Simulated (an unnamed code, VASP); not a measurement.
## Cross-check of GeF4 between VASP and the unnamed code

One calculation is typed for both programs; each brings its own data sets. How far apart do they land? The structure shown is the start of the unnamed-code relaxation below; VASP solves that cell, so the two are compared at the walk's first step.

Calculated with the unnamed code; plane waves, with VASP 6.6.1 beside it; PBE.

### 1. Set-up

The cell holds 5 atoms: 1 Ge and 4 F. Its edges and angles: a = 3.861 Å, b = 5.461 Å, c = 30.967 Å, α = 90.0°, β = 90.0°, γ = 45.0°. Vacuum lies along c. The height across the vacuum is the one that the program set for its solve, not the one typed.

### 2. The unnamed code: relaxation, PBE

The unnamed code runs on its default PAW (the set named soft_2) files.

The two programs are compared at the cell with which this relaxation starts, whose forces are those of its first step.

input.yaml

```yaml
crystal:
  lattice:
    - [3.86129428, 0.0, 0.0]
    - [3.86129428, 3.86129428, 0.0]
    - [0.0, 0.0, 19.75882]
  atoms:
    - { symbol: Ge, position: [0.0, 0.0, 0.5] }
    - { symbol: F, position: [0.5, 0.5, 0.5] }
    - { symbol: F, position: [0.5, 0.0, 0.5] }
    - { symbol: F, position: [0.0, 0.0, 0.59068561] }
    - { symbol: F, position: [0.0, 0.0, 0.40931439] }
  periodic: [true, true, false]
kpoints:
  mp_grid: { grid: [10, 10, 1] }
scf:
  occupations: { method: fermi_dirac, width: 0.05 }
hamiltonian:
  xc: pbe
  pseudopotentials: { kind: paw }
output:
  forces: true
  stress: true
relax:
  f_tol: 0.02
  max_steps: 50
  cell: {}
```

On the command line:

```console
$ dft run input.yaml --threads 4 --pin off --max-ram 8192MiB --backend cpu --events-out ev --progress --plain --runs-dir out
```

Numbers of over 12 decimals in the logs are rounded to 6 here.

The program printed:

```text
Warning: crystal.periodic: the lattice vector that does not repeat stood 0.000° off the slab's normal, 19.759 Å along it as the deck builds it. The run solves the slab on a vector along the normal, 30.967 Å long, with every atom where it was (on the deck's vector they left 16.18 Å outside them, and the widest stretch free of ions among them is 1.79 Å). A fractional position that the run reports is one of the run's ce [...]
crystal.periodic: the lattice vector that does not repeat stood 0.000° off the slab's normal, 19.759 Å along it as the deck builds it. The run solves the slab on a vector along the normal, 30.967 Å long, with every atom where it was (on the deck's vector they left 16.18 Å outside them, and the widest stretch free of ions among them is 1.79 Å). A fractional position that the run reports is one of the run's cell, which [...]
Engine: dft, x86_64-unknown-linux-gnu
Pseudopotentials: kind: paw
Pseudopotential: Ge, paw, valence charge 14, recommended cutoff 420 eV (normal), Ge.paw
Pseudopotential: F, paw, valence charge 7, recommended cutoff 420 eV (normal), F.paw
Functional definition: PBE
  parameter kappa = 0.804
  parameter beta = 0.066725
  exchange = pbe_x(kappa = kappa, mu = beta*pi^2/3)
  correlation = pbe_c(beta = beta)
Crystal: 5 atoms, lattice volume = 461.711 Å³
Basis set: ecut = 420 eV, 9103 PW (Γ), exchange–correlation on 54×80×432 points (8 copies of the dense FFT grid, shifted against one another)
Bands: 26, of which v1, the nominal top of the filled ones, is band 21 counted from 1 (20 counted from 0)
Symmetry: 16 space group operations
Space group: P4/mmm (ITA 123), of the structure as read, at distance tolerance 7.7e-5 Å
k-points: 21 of 100
Non-local potential: Ge, projectors of the file, l = 0: 2, l = 1: 2, l = 2: 3, l = 3: 1
Non-local potential: F, projectors of the file, l = 0: 2, l = 1: 2, l = 2: 1
PAW form: soft (Blöchl's): semilocal exchange-correlation on the pseudo side does not see the compensation charge
PAW one-centre angular grid: Ge, 590 points (default); XC on 64 Gauss nodes
PAW one-centre angular grid: F, 110 points (default); XC on 64 Gauss nodes
Initial density: superposition of atomic densities (neutral atoms: chi_scale 0, normalization atom), corrected by the library's trained network
Initial wavefunctions: pseudopotential atomic-orbital guess
Functional: x = pbe(κ = 0.804, μ = 0.219515), c = pbe(β = 0.066725)
SCF iter   1: F=—  HF=-7528.564252 eV  |F-HF|=—  |Δ(HF+E_count)|=         —  Δρ=1.08e-3  dr2=1.64e-3  ethr=1.77e-3  ⟨swp⟩=8.7  Hψ=3053  notcnv=0
[...]
preconditioner: auto → Resta (q_TF=auto, 1.831 Å⁻¹)  ε∞=1.3  [insulator: Δε(μ)=3.915 eV  Ē_g=20.749 eV  σ=0.050 eV  W_gap=1.00  n_scr=54 (ndim 8)  ℏωp=11.2 eV  f_vac=0.837  D(μ)=0.00/eV (n_scr^D=0)  ε∞_Penn≈1.3  vacuum switching on, ρ_ref=3.1e-2 e/Å³]
SCF iter   2: F=—  HF=-7528.685955 eV  |F-HF|=—  |Δ(HF+E_count)|=   5.73e-3  Δρ=1.91e-3  dr2=2.27e-3  ethr=5.87e-5  ⟨swp⟩=2.8  Hψ=948  notcnv=0
SCF iter   3: F=—  HF=-7528.686617 eV  |F-HF|=—  |Δ(HF+E_count)|=   6.62e-4  Δρ=6.77e-4  dr2=4.78e-4  ethr=5.40e-6  ⟨swp⟩=2.7  Hψ=919  notcnv=0
SCF iter   4: F=—  HF=-7528.686787 eV  |F-HF|=—  |Δ(HF+E_count)|=   1.70e-4  Δρ=2.77e-4  dr2=1.02e-4  ethr=1.14e-6  ⟨swp⟩=2.2  Hψ=854  notcnv=0
SCF iter   5: F=—  HF=-7528.686804 eV  |F-HF|=—  |Δ(HF+E_count)|=   1.63e-5  Δρ=9.93e-5  dr2=1.52e-5  ethr=2.44e-7  ⟨swp⟩=3.3  Hψ=1174  notcnv=0
SCF iter   6: F=-7528.686806 eV  HF=-7528.686805 eV  |F-HF|=2.56e-7  |Δ(HF+E_count)|=   1.69e-6  Δρ=1.86e-5  dr2=2.94e-7  ethr=1.19e-9  ⟨swp⟩=5.1  Hψ=2889  notcnv=0
SCF 2 converged in 6 iterations: F = -7528.686806 eV  dr2 = 2.94e-7
relax step   2: F+E_penalty+E_count = -7528.68680551 eV  Δ(F+E_penalty+E_count) = -1.205e-1 eV  max|allowed force component| = 9.931e-1 eV/Å  Δτ_max = 0.0401 Å  P = -0.380 N/m  Ω = 459.089 Å³  energy of the carried Pulay correction = +1.861e-3 eV  fix = [c, alpha, beta]  reactions: c +0.000 N/m  (6 SCF iters, dr2 threshold 5.00e-7 eV, accepted)
[...]
relax step   3: F+E_penalty+E_count = -7528.72496672 eV  Δ(F+E_penalty+E_count) = -3.816e-2 eV  max|allowed force component| = 2.751e-1 eV/Å  Δτ_max = 0.0469 Å  P = +0.115 N/m  Ω = 457.239 Å³  energy of the carried Pulay correction = +3.180e-3 eV  fix = [c, alpha, beta]  reactions: c +0.000 N/m  (6 SCF iters, dr2 threshold 5.00e-7 eV, accepted)
[...]
relax step   4: F+E_penalty+E_count = -7528.72726847 eV  Δ(F+E_penalty+E_count) = -2.302e-3 eV  max|allowed force component| = 1.090e-2 eV/Å  Δτ_max = 0.0095 Å  P = +0.016 N/m  Ω = 457.554 Å³  energy of the carried Pulay correction = +2.955e-3 eV  fix = [c, alpha, beta]  reactions: c +0.000 N/m  (5 SCF iters, dr2 threshold 5.00e-7 eV, accepted)
[...]
relax step   5: F+E_penalty+E_count = -7528.72450071 eV  Δ(F+E_penalty+E_count) = +2.768e-3 eV  max|allowed force component| = 1.042e-2 eV/Å  Δτ_max = 0.0000 Å  P = -0.031 N/m  Ω = 457.554 Å³  fix = [c, alpha, beta]  reactions: c +0.000 N/m  stress off target by 3.12e-2 N/m on what of the cell is left free  SCF on the basis re-selected at this cell (its energy is not comparable with the rows above)  (7 SCF iters)
basis re-selected at this cell: Δ(F+E_penalty+E_count) = +2.768e-3 eV, ΔP = -0.047 N/m vs the last step (what re-selecting the basis moved, of the pressure what is left beyond the Pulay correction that the steps carried, after the strain that the cell walked since its last selection, with what the two solves' SCF thresholds leave and, on support functions, any second-order correction that the steps lacked; it is no m [...]
SCF converged after 7 iterations
Free energy (F): -7528.724501 eV
Harris-Foulkes:  -7528.724501 eV  (|F-HF|=6.00e-11)
Internal energy: -7528.724501 eV  (E = F + TS)
E sigma→0 (E₀):  -7528.724501 eV
Fermi energy:    -8.375528 eV
--- Per-component energies (eV) ---
  E_band       = -892.320077
  E_kinetic    = 934.178637
  E_local      = -76171.694084  (includes V_loc(G=0)·N_el)
  E_nonlocal   = 719.426747
  E_hartree    = 37342.169712
  E_xc         = -390.668566
  E_vxc        = -468.815910  (∫ρ·V_xc dr)
  E_paw        = -2829.691601  (= ΣΔE_a)
  E_vpaw       = -589.763782  (= ΣTr[D̂ρ^β])
  E_aug_tail   = 0.008866  (compensation charges beyond the density's cutoff)
  E_ewald      = 32867.545788
  E_smearing   = -0.000000  (= −TS)
  E_closure    = 0.000000  (closes the sum)
  Σ components = -7528.724501   (vs F -7528.724501, Δ=0.00e0)
--- Forces (eV/Å), atoms counted from 1 ---
  atom   1  Ge     0.00000000     0.00000000     0.00000000
  atom   2  F      0.00000000     0.00000000     0.00000000
  atom   3  F      0.00000000     0.00000000     0.00000000
  atom   4  F     -0.00000000     0.00000000    -0.01041724
  atom   5  F     -0.00000000     0.00000000     0.01041724
  max |Σ_I F_I| component: 2.97e-28 eV/Å
--- 2D stress c σ (N/m, compression-positive) ---
       -0.031204       0.000000       0.000000
        0.000000      -0.031204       0.000000
        0.000000       0.000000       0.000000
  P = ½ c Tr σ = -0.0312 N/m
--- Relaxed structure (4 steps of the walk, 4 accepted, 1 SCFs on fresh bases) ---
  F+E_penalty+E_count = -7528.72450071 eV   max|allowed force component| = 1.042e-2 eV/Å   (the final SCF, on the basis selected at the relaxed cell)
  cell:  # Å, volume = 457.5537 Å³
    - [3.843872, 0, 0.0]
    - [3.843872, 3.843872, 0.0]
    - [0.0, 0.0, 30.967363]
  atoms:
    - { symbol: Ge, position: [0, 0, 0.319027] }
    - { symbol: F, position: [0.5, 0.5, 0.319027] }
    - { symbol: F, position: [0.5, 0, 0.319027] }
    - { symbol: F, position: [0, 0, 0.374387] }
    - { symbol: F, position: [0, 0, 0.263666] }
```

Elapsed: 15 s, on 4 threads of Intel Xeon Platinum 8375C at 2.90GHz (Ice Lake), shared host; peak memory 0.9 GiB.

### 3. VASP: single point, PBE, start cell

The same cell, functional, mesh and smearing now go to VASP, with its own data sets.

Lines of VASP's logs that name or quote its potential files are left out.

INCAR

```
SYSTEM = GeF4
PREC = Accurate
ENCUT = 520
EDIFF = 1E-06
NELM = 120
ISMEAR = -1
SIGMA = 0.05
LREAL = .FALSE.
ALGO = Normal
GGA = PE
NBANDS = 27
LORBIT = 11
LWAVE = .FALSE.
LCHARG = .FALSE.
ISIF = 2
LDIPOL = .TRUE.
IDIPOL = 3
DIPOL = 0.5 0.5 0.319
LVHAR = .TRUE.
LASPH = .TRUE.
GGA_COMPAT = .FALSE.
EFERMI = MIDGAP
NELMDL = -8
KPAR = 2
```

POSCAR

```
GeF4
1.0
    3.8612940000      0.0000000000      0.0000000000
    3.8612940000      3.8612940000      0.0000000000
    0.0000000000      0.0000000000     30.9673630000
Ge F
1 4
Direct
    0.0000000000      0.0000000000      0.3190265183
    0.5000000000      0.5000000000      0.3190265183
    0.5000000000      0.0000000000      0.3190265183
    0.0000000000      0.0000000000      0.3768887587
    0.0000000000      0.0000000000      0.2611642780
```

KPOINTS

```
Automatic mesh
0
Gamma
10 10 1
0 0 0
```

PAW data sets: Ge_d and F (PBE family, release 64).

On the command line:

```console
$ mpirun -np 2 vasp_std
```

The program printed:

```text
[banner, memory and clock lines left out]
running    2 mpi-ranks, on    1 nodes
 distrk:  each k-point on    1 cores,    2 groups
 distr:  one band on    1 cores,    1 groups

 POSCAR found type information on POSCAR GeF
 POSCAR found :  2 types and       5 ions
 LDA part: xc-table for (Slater+PW92), standard interpolation
 POSCAR, INCAR and KPOINTS ok, starting setup
 FFT: planning ... GRIDC
 FFT: planning ... GRID_SOFT
 FFT: planning ... GRID
 WAVECAR not read
 entering main loop
       N       E                     dE             d eps       ncg     rms          rms(c)
DAV:   1     0.482700249083E+03    0.48270E+03   -0.17865E+04  1318   0.139E+03
DAV:   2     0.668172752405E+02   -0.41588E+03   -0.40214E+03  1613   0.321E+02
DAV:   3    -0.233891472342E+02   -0.90206E+02   -0.90000E+02  1355   0.181E+02
DAV:   4    -0.259380511832E+02   -0.25489E+01   -0.25420E+01  1475   0.417E+01
DAV:   5    -0.260086282743E+02   -0.70577E-01   -0.70527E-01  1549   0.639E+00
DAV:   6    -0.260103010701E+02   -0.16728E-02   -0.16720E-02  1566   0.833E-01
DAV:   7    -0.260103547055E+02   -0.53635E-04   -0.53631E-04  1584   0.127E-01
DAV:   8    -0.260103570810E+02   -0.23755E-05   -0.23753E-05  1421   0.226E-02    0.102E+01
DAV:   9    -0.231148555482E+02    0.28955E+01   -0.11121E+01  1501   0.600E+01    0.412E+00
DAV:  10    -0.230175217745E+02    0.97334E-01   -0.56842E-01  1404   0.588E+00    0.240E+00
DAV:  11    -0.229524657996E+02    0.65056E-01   -0.15086E-01  1794   0.420E+00    0.511E-01
DAV:  12    -0.229520940960E+02    0.37170E-03   -0.16377E-02  1853   0.168E+00    0.184E-01
DAV:  13    -0.229531334781E+02   -0.10394E-02   -0.23778E-03  1621   0.456E-01    0.896E-02
DAV:  14    -0.229538020895E+02   -0.66861E-03   -0.44799E-04  1371   0.184E-01    0.307E-02
DAV:  15    -0.229540477573E+02   -0.24567E-03   -0.22264E-04  1570   0.129E-01    0.215E-02
DAV:  16    -0.229544226451E+02   -0.37489E-03   -0.41360E-04  1299   0.113E-01    0.185E-02
DAV:  17    -0.229545797360E+02   -0.15709E-03   -0.57427E-05  1572   0.738E-02    0.959E-03
DAV:  18    -0.229546525970E+02   -0.72861E-04   -0.16652E-05  1289   0.310E-02    0.392E-03
DAV:  19    -0.229547199526E+02   -0.67356E-04   -0.45859E-06  1226   0.354E-02    0.223E-03
DAV:  20    -0.229547464713E+02   -0.26519E-04   -0.76161E-07  1078   0.816E-03    0.114E-03
DAV:  21    -0.229547611776E+02   -0.14706E-04   -0.38426E-07   889   0.101E-02    0.531E-04
DAV:  22    -0.229547698931E+02   -0.87155E-05   -0.32284E-07   901   0.338E-03    0.325E-04
DAV:  23    -0.229547717707E+02   -0.18776E-05   -0.46191E-08   952   0.199E-03    0.108E-04
DAV:  24    -0.229547726500E+02   -0.87934E-06   -0.18888E-08  1018   0.120E-03
   1 F= -.22954773E+02 E0= -.22954773E+02  d E =-.153814E-14
```

From OUTCAR (step 3):

```text
ion  position               nearest neighbor table
   1  0.000  0.000  0.319-   5 1.79   4 1.79   3 1.93   2 1.93   2 1.93   3 1.93
   2  0.500  0.500  0.319-   1 1.93   1 1.93
   3  0.500  0.000  0.319-   1 1.93   1 1.93
   4  0.000  0.000  0.377-   1 1.79
   5  0.000  0.000  0.261-   1 1.79

  LATTYP: Found a simple tetragonal cell.
 ALAT       =     3.8612940000
 C/A-ratio  =     8.0199443503

 Subroutine GETGRP returns: Found 16 space group operations
 (whereof  8 operations were pure point group operations)

The static configuration has the point symmetry C_4v.
 The point group associated with its full space group is D_4h.

 Found     21 irreducible k-points:

   k-points           NKPTS =     21   k-points in BZ     NKDIM =     21   number of bands    NBANDS=     27

   dimension x,y,z NGX =    30 NGY =   42 NGZ =  240
   dimension x,y,z NGXF=    60 NGYF=   84 NGZF=  480

   ENCUT  =  520.0 eV  38.22 Ry    6.18 a.u.   7.18 10.15 57.58*2*pi/ulx,y,z

   NELECT =      42.0000    total number of electrons

 k-points in reciprocal lattice and weights: Automatic mesh
   0.00000000  0.00000000  0.00000000       0.010
   0.10000000  0.00000000  0.00000000       0.040
   0.20000000  0.00000000  0.00000000       0.040
   0.30000000  0.00000000  0.00000000       0.040
   0.40000000  0.00000000  0.00000000       0.040
   0.50000000  0.00000000  0.00000000       0.010
   0.00000000  0.10000000  0.00000000       0.040
   0.20000000  0.10000000  0.00000000       0.080
   0.30000000  0.10000000  0.00000000       0.080
[...]
0.50000000  0.40000000  0.00000000       0.040
   0.00000000  0.50000000  0.00000000       0.020

 dipolmoment           0.000000      0.000000      0.000000 electrons x Angstroem

 average (electrostatic) potential at core
       1 -87.4141       2 -87.1309       3 -87.1309       4 -85.6077       5 -85.6077

 E-fermi :  -7.7446

 k-point     1 :       0.0000    0.0000    0.0000
  band No.  band energies     occupation
    ...
     17     -10.8660      2.00000
     18      -9.8470      2.00000
     19      -9.8470      2.00000
     20      -9.6720      2.00000
     21      -9.6720      2.00000
     22      -6.0124      0.00000
     23       0.2433      0.00000
     24       0.3031      0.00000
     25       1.1904      0.00000
     26       1.4422      0.00000
    ...

 k-point     2 :       0.1000    0.0000    0.0000
  band No.  band energies     occupation
    ...
     17     -10.9453      2.00000
     18      -9.7947      2.00000
     19      -9.7928      2.00000
     20      -9.7145      2.00000
     21      -9.6994      2.00000
     22      -5.7593      0.00000
     23       0.4574      0.00000
     24       0.4866      0.00000
     25       1.3914      0.00000
     26       1.6407      0.00000
    ...

 k-point     3 :       0.2000    0.0000    0.0000
  band No.  band energies     occupation
    ...
     17     -11.0992      2.00000
     18      -9.8226      2.00000
     19      -9.7787      2.00000
     20      -9.6836      2.00000
     21      -9.6780      2.00000
     22      -5.0593      0.00000
     23       1.0152      0.00000
     24       1.0440      0.00000
     25       1.9587      0.00000
     26       2.1067      0.00000
    ...

  Total       -0.8149956     -0.8149956     -6.3827112      0.0000000      0.0000000      0.0000000
  in kB       -2.8281074     -2.8281074    -22.1485762      0.0000000      0.0000000      0.0000000
  external PRESSURE =      -9.2682636 kB  Pullay stress =       0.0000000 kB

  energy-cutoff  :      520.00
  volume of cell :      461.71
      direct lattice vectors                 reciprocal lattice vectors
     3.861294000  0.000000000  0.000000000     0.258980539 -0.258980539  0.000000000
     3.861294000  3.861294000  0.000000000     0.000000000  0.258980539  0.000000000
     0.000000000  0.000000000 30.967363000     0.000000000  0.000000000  0.032292062

 POSITION                                       TOTAL-FORCE (eV/Angst)
 -----------------------------------------------------------------------------------
      0.00000      0.00000      9.87941         0.000000      0.000000      0.000000
      3.86129      1.93065      9.87941         0.000000      0.000000     -0.000000
      1.93065      0.00000      9.87941         0.000000      0.000000     -0.000000
      0.00000      0.00000     11.67125        -0.000000      0.000000     -1.730155
      0.00000      0.00000      8.08757         0.000000     -0.000000      1.730155
 -----------------------------------------------------------------------------------
    total drift:                               -0.000000      0.000000      0.000390

  FREE ENERGIE OF THE ION-ELECTRON SYSTEM (eV)
  ---------------------------------------------------
  free  energy   TOTEN  =       -22.9547726500 eV

  energy  without entropy=      -22.9547726500  energy(sigma->0) =      -22.95477265

 vacuum level on the upper side and lower side of the slab         1.213         1.213

 total charge
# of ion       s       p       d       tot
------------------------------------------
    1        0.881   0.946  10.363  12.190
    2        1.737   4.373   0.000   6.110
    3        1.737   4.373   0.000   6.110
    4        1.750   4.289   0.000   6.039
    5        1.750   4.289   0.000   6.039
--------------------------------------------------
tot          7.854  18.271  10.363  36.488

[... 3 further parts left out ...]
```

### 4. Side by side

Known differences besides the potentials themselves: the unnamed code cuts the interaction across the vacuum, VASP repeats the sheet with a dipole correction (LDIPOL); the cutoff is 420 eV in the unnamed code and 520 eV in VASP. Total energies have different zeros and are not compared.

Forces (eV/Å; atoms numbered as in POSCAR):

```
atom       unnamed x, y, z          VASP x, y, z
 Ge1   0.000, 0.000, 0.000   0.000, 0.000, 0.000
  F2   0.000, 0.000, 0.000   0.000, 0.000, 0.000
  F3   0.000, 0.000, 0.000   0.000, 0.000, 0.000
  F4  0.000, 0.000, -1.845  0.000, 0.000, -1.730
  F5   0.000, 0.000, 1.845   0.000, 0.000, 1.730
```

The forces differ by 42 meV/Å r.m.s., which is 6.7 % of the r.m.s. force of 0.632 eV/Å (both taken over all components). Where the cell holds vacuum, a pressure given here is an average over it and none of the material.

### 5. Results

```yaml
r_m_s_force_difference_single_point_pbe_start_cell: 6.7 % of the r.m.s. force
```

The r.m.s. force difference is 6.7 % of the r.m.s. force (single point, PBE, start cell), beyond the 3 % picked in this series as the mark of a large difference. What causes the difference of the single point, PBE, start cell pair stays open here. Such differences can come from data sets, numerical settings and the points named under the comparisons, not from the functional's error against experiment.

[Lines on the potential files, build, host, timing and source positions are cut from VASP's logs without a mark.]

[Logs are printed without paths, hosts, clocks, repeated set-up lines and the standing remarks that a program may print on its own settings, such as how far it seeks lower states.]

[Hosts, paths, dates, database ids (printed as entryN), source tags and the programs' standing remarks are cut or masked in the printed files.]

[VASP runs that did not converge can be left out without a line of their own.]
